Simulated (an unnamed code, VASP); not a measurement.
# HfO2 in two plane-wave programs, part 3 of 3

One calculation is typed for both programs; each brings its own data sets. How far apart do they land? The cell is taken from a series of runs on this material, whose earlier steps may have relaxed, scaled, displaced or heated it; both programs get it as it stands.

VASP 6.6.1 and the unnamed code.

So far: The structure; the unnamed code: zone-centre phonons, PBEsol; VASP: zone-centre phonons, PBEsol.

## Step 3: VASP: zone-centre phonons, PBEsol (continued)

Level of this step: PBEsol; plane waves and PAW (O, Hf_pv) (VASP).

Numbers of over 12 decimals in the logs are rounded to 6 here.

OUTCAR, selected parts (step 3):

```text
ion  position               nearest neighbor table
   1  0.250  0.250  0.250-   3 2.15   3 2.15   3 2.15   3 2.15
   2  0.750  0.750  0.750-   3 2.15   3 2.15   3 2.15   3 2.15
   3  0.000  0.000  0.000-   2 2.15   2 2.15   2 2.15   1 2.15   2 2.15   1 2.15   1 2.15   1 2.15

  LATTYP: Found a body centered tetragonal cell.
 ALAT       =     3.4599962618
 C/A-ratio  =     1.4762038429

 Subroutine GETGRP returns: Found 16 space group operations
 (whereof 16 operations were pure point group operations)

The static configuration has the point symmetry D_4h.

 Found     59 irreducible k-points:

   k-points           NKPTS =     59   k-points in BZ     NKDIM =     59   number of bands    NBANDS=     17

   dimension x,y,z NGX =    28 NGY =   28 NGZ =   28
   dimension x,y,z NGXF=    56 NGYF=   56 NGZF=   56

   ENCUT  =  600.0 eV  44.10 Ry    6.64 a.u.   7.06  7.06  6.91*2*pi/ulx,y,z

   NELECT =      22.0000    total number of electrons

 k-points in reciprocal lattice and weights: Automatic mesh
   0.00000000  0.00000000  0.00000000       0.002
   0.12500000  0.00000000  0.00000000       0.016
   0.25000000  0.00000000  0.00000000       0.016
   0.37500000  0.00000000  0.00000000       0.016
   0.50000000  0.00000000  0.00000000       0.008
   0.12500000  0.12500000  0.00000000       0.004
   0.25000000  0.12500000  0.00000000       0.016
   0.37500000  0.12500000  0.00000000       0.016
   0.50000000  0.12500000  0.00000000       0.016
[...]
-0.37500000  0.12500000  0.50000000       0.008
  -0.25000000  0.25000000  0.50000000       0.004

 average (electrostatic) potential at core
       1 -69.0768       2 -69.0768       3 -36.2022

  Total        3.2597058      3.2597058     -0.9159069      0.0000000      0.0000000      0.0000000
  in kB      170.8227707    170.8227707    -47.9975083      0.0000000      0.0000000      0.0000000
  external PRESSURE =      97.8826777 kB  Pullay stress =       0.0000000 kB

  energy-cutoff  :      600.00
  volume of cell :       30.57
      direct lattice vectors                 reciprocal lattice vectors
     0.000000000  2.446586820  2.553829889    -0.204366343  0.204366343  0.195784379
     2.446586820  0.000000000  2.553829889     0.204366343 -0.204366343  0.195784379
     2.446586820  2.446586820  0.000000000     0.204366343  0.204366343 -0.195784379

 POSITION                                       TOTAL-FORCE (eV/Angst)
 -----------------------------------------------------------------------------------
      1.22329      1.22329      1.27691        -0.000000     -0.000000      0.000000
      3.66988      3.66988      3.83074         0.000000      0.000000     -0.000000
      0.00000      0.00000      0.00000         0.000000      0.000000     -0.000000
 -----------------------------------------------------------------------------------
    total drift:                                0.000000      0.000000      0.000000

 MACROSCOPIC STATIC DIELECTRIC TENSOR (including local field effects in DFT)
 ------------------------------------------------------
           5.218018     0.000000     0.000000
           0.000000     5.218018     0.000000
           0.000000     0.000000     5.527553
 ------------------------------------------------------

 PIEZOELECTRIC TENSOR (including local field effects)  for field in x, y, z        (C/m^2)
          XX          YY          ZZ          XY          YZ          ZX
  --------------------------------------------------------------------------------
  x     0.00000     0.00000     0.00000     0.00000     0.00000     0.00000
  y     0.00000     0.00000     0.00000     0.00000     0.00000     0.00000
  z     0.00000     0.00000     0.00000     0.00000     0.00000     0.00000

 BORN EFFECTIVE CHARGES (including local field effects) (in |e|, cummulative output)
 ---------------------------------------------------------------------------------
 ion    1
    1    -2.72352     0.00000     0.00000
    2     0.00000    -2.72352     0.00000
    3     0.00000     0.00000    -2.87663
 ion    2
    1    -2.72352     0.00000     0.00000
    2     0.00000    -2.72352     0.00000
    3     0.00000     0.00000    -2.87663
 ion    3
    1     5.44703     0.00000     0.00000
    2     0.00000     5.44703     0.00000
    3     0.00000     0.00000     5.75325

 Eigenvectors and eigenvalues of the dynamical matrix
 ----------------------------------------------------

   1 f  =   19.304118 THz   121.291351 2PiTHz  643.916067 cm-1    79.835381 meV
             X         Y         Z           dx          dy          dz
      1.223293  1.223293  1.276915     0.694424    0.133325    0.000000
      3.669880  3.669880  3.830745    -0.694424   -0.133325   -0.000000
      0.000000  0.000000  0.000000    -0.000000   -0.000000    0.000000

   2 f  =   19.304118 THz   121.291351 2PiTHz  643.916067 cm-1    79.835381 meV
             X         Y         Z           dx          dy          dz
      1.223293  1.223293  1.276915     0.133325   -0.694424    0.000000
      3.669880  3.669880  3.830745    -0.133325    0.694424   -0.000000
      0.000000  0.000000  0.000000    -0.000000   -0.000000    0.000000

   3 f  =   17.102307 THz   107.456967 2PiTHz  570.471570 cm-1    70.729428 meV
             X         Y         Z           dx          dy          dz
      1.223293  1.223293  1.276915    -0.000000    0.000000    0.707107
      3.669880  3.669880  3.830745    -0.000000   -0.000000   -0.707107
      0.000000  0.000000  0.000000    -0.000000   -0.000000    0.000000

   4 f  =    8.425616 THz    52.939704 2PiTHz  281.048281 cm-1    34.845530 meV
             X         Y         Z           dx          dy          dz
      1.223293  1.223293  1.276915     0.000000   -0.651262    0.000000
      3.669880  3.669880  3.830745     0.000000   -0.651262    0.000000
      0.000000  0.000000  0.000000     0.000000    0.389508   -0.000000

   5 f  =    8.425616 THz    52.939704 2PiTHz  281.048281 cm-1    34.845530 meV
             X         Y         Z           dx          dy          dz
      1.223293  1.223293  1.276915     0.651262    0.000000    0.000000
      3.669880  3.669880  3.830745     0.651262   -0.000000   -0.000000
      0.000000  0.000000  0.000000    -0.389508    0.000000    0.000000

   6 f  =    8.307301 THz    52.196314 2PiTHz  277.101747 cm-1    34.356223 meV
             X         Y         Z           dx          dy          dz
      1.223293  1.223293  1.276915     0.000000   -0.000000   -0.651223
      3.669880  3.669880  3.830745     0.000000   -0.000000   -0.651223
      0.000000  0.000000  0.000000     0.000000    0.000000    0.389638

   7 f/i=    0.002410 THz     0.015144 2PiTHz    0.080398 cm-1     0.009968 meV
             X         Y         Z           dx          dy          dz
      1.223293  1.223293  1.276915     0.000000    0.000000    0.275516
      3.669880  3.669880  3.830745     0.000000    0.000000    0.275516
      0.000000  0.000000  0.000000    -0.000000    0.000000    0.920968

   8 f/i=    0.003631 THz     0.022817 2PiTHz    0.121133 cm-1     0.015019 meV
             X         Y         Z           dx          dy          dz
      1.223293  1.223293  1.276915     0.000000    0.275424   -0.000000
      3.669880  3.669880  3.830745     0.000000    0.275424   -0.000000
      0.000000  0.000000  0.000000    -0.000000    0.921023   -0.000000

   9 f/i=    0.003631 THz     0.022817 2PiTHz    0.121133 cm-1     0.015019 meV
             X         Y         Z           dx          dy          dz
      1.223293  1.223293  1.276915    -0.275424   -0.000000   -0.000000
      3.669880  3.669880  3.830745    -0.275424   -0.000000    0.000000
      0.000000  0.000000  0.000000    -0.921023   -0.000000    0.000000

 MACROSCOPIC STATIC DIELECTRIC TENSOR IONIC CONTRIBUTION
 ------------------------------------------------------
          22.307210     0.000000    -0.000000
           0.000000    22.307210    -0.000000
          -0.000000    -0.000000    25.589390
 ------------------------------------------------------

 ELASTIC MODULI CONTR FROM IONIC RELAXATION (kBar)
 Direction    XX          YY          ZZ          XY          YZ          ZX
 --------------------------------------------------------------------------------
 XX           0.0000      0.0000      0.0000      0.0000      0.0000      0.0000
 YY           0.0000      0.0000      0.0000      0.0000      0.0000      0.0000
 ZZ           0.0000      0.0000      0.0000      0.0000      0.0000      0.0000
 XY           0.0000      0.0000      0.0000   -486.3499     -0.0000     -0.0000
 YZ           0.0000      0.0000      0.0000     -0.0000   -467.9928      0.0000
 ZX           0.0000      0.0000      0.0000     -0.0000      0.0000   -452.1341
 --------------------------------------------------------------------------------

 PIEZOELECTRIC TENSOR IONIC CONTR  for field in x, y, z        (C/m^2)
          XX          YY          ZZ          XY          YZ          ZX
  --------------------------------------------------------------------------------
  x     0.00000     0.00000     0.00000     0.00000     0.00000    -0.00000
  y     0.00000     0.00000     0.00000    -0.00000    -0.00000    -0.00000
  z     0.00000     0.00000     0.00000     0.00000     0.00000     0.00000
```

## Step 4: Comparison

Known differences besides the potentials themselves: fixed occupations in the unnamed code, narrow Gaussian smearing in VASP; the data sets hold 38 valence electrons in the unnamed code (on its PAW soft_1 files) and 22 in VASP; the cutoff is 420 eV in the unnamed code and 600 eV in VASP; the unnamed code makes its cores anew for this functional, VASP keeps those of its PBE data sets. Total energies have different zeros and are not compared.

Both answers:

```csv
quantity,unnamed code,VASP,difference
ε∞ xx,5.28,5.22,+1.26 %
ε∞ yy,5.28,5.22,+1.26 %
ε∞ zz,5.60,5.53,+1.31 %
Born charge of O1 (mean of the diagonal) (e),-2.80,-2.77,-0.02
Born charge of Hf3 (mean of the diagonal) (e),5.59,5.55,+0.05
optical mode 1 (cm⁻¹),279.3,277.1,+0.81 %
optical mode 2 to 3 (cm⁻¹),282.6,281.0,+0.57 %
optical mode 4 (cm⁻¹),573.8,570.5,+0.59 %
optical mode 5 to 6 (cm⁻¹),646.0,643.9,+0.32 %
```

Modes are paired by rising frequency, not by their patterns, so a pair may set unlike modes beside each other; they are those without the splitting of longitudinal modes.

## Step 5: Outcome

| Property | Result |
| --- | --- |
| r.m.s. difference of the optical zone-centre modes, each program's sorted by frequency (zone-centre phonons, PBEsol) | 2.2 cm⁻¹ |
| difference in ε∞ zz (zone-centre phonons, PBEsol) | +1.3 % |

In words: The r.m.s. difference of the optical zone-centre modes, each program's sorted by frequency is 2.2 cm⁻¹ (zone-centre phonons, PBEsol). The data sets hold unlike numbers of valence electrons (38 in the unnamed code and 22 in VASP), so part of the differences may come from the potentials. Among the rows given in per cent, the largest difference of the zone-centre phonons, PBEsol pair is in ε∞ zz, +1.3 %. Such differences can come from data sets, numerical settings and the points named under the comparisons, not from the functional's error against experiment.

Wall times of the underlying runs (PBEsol, HfO2, 3 atoms, k-mesh 8×8×8), on shared hosts:

| program | run | cutoff | hardware | wall time |
| --- | --- | --- | --- | --- |
| VASP | DFPT phonons and dielectric response | 600 eV | 2 MPI ranks of Intel Xeon Platinum 8488C (Sapphire Rapids) | not given |
| unnamed code | DFPT phonons | 420 eV | 4 threads of Intel Xeon Platinum 8559C (Emerald Rapids) | 26 s |

[Lines on the potential files, build, host, timing and source positions are cut from VASP's logs without a mark.]

[Logs are printed without paths, hosts, clocks, repeated set-up lines and the standing remarks that a program may print on its own settings, such as how far it seeks lower states.]

[Hosts, paths, dates, database ids (printed as entryN), source tags and the programs' standing remarks are cut or masked in the printed files.]

[VASP runs that did not converge can be left out without a line of their own.]
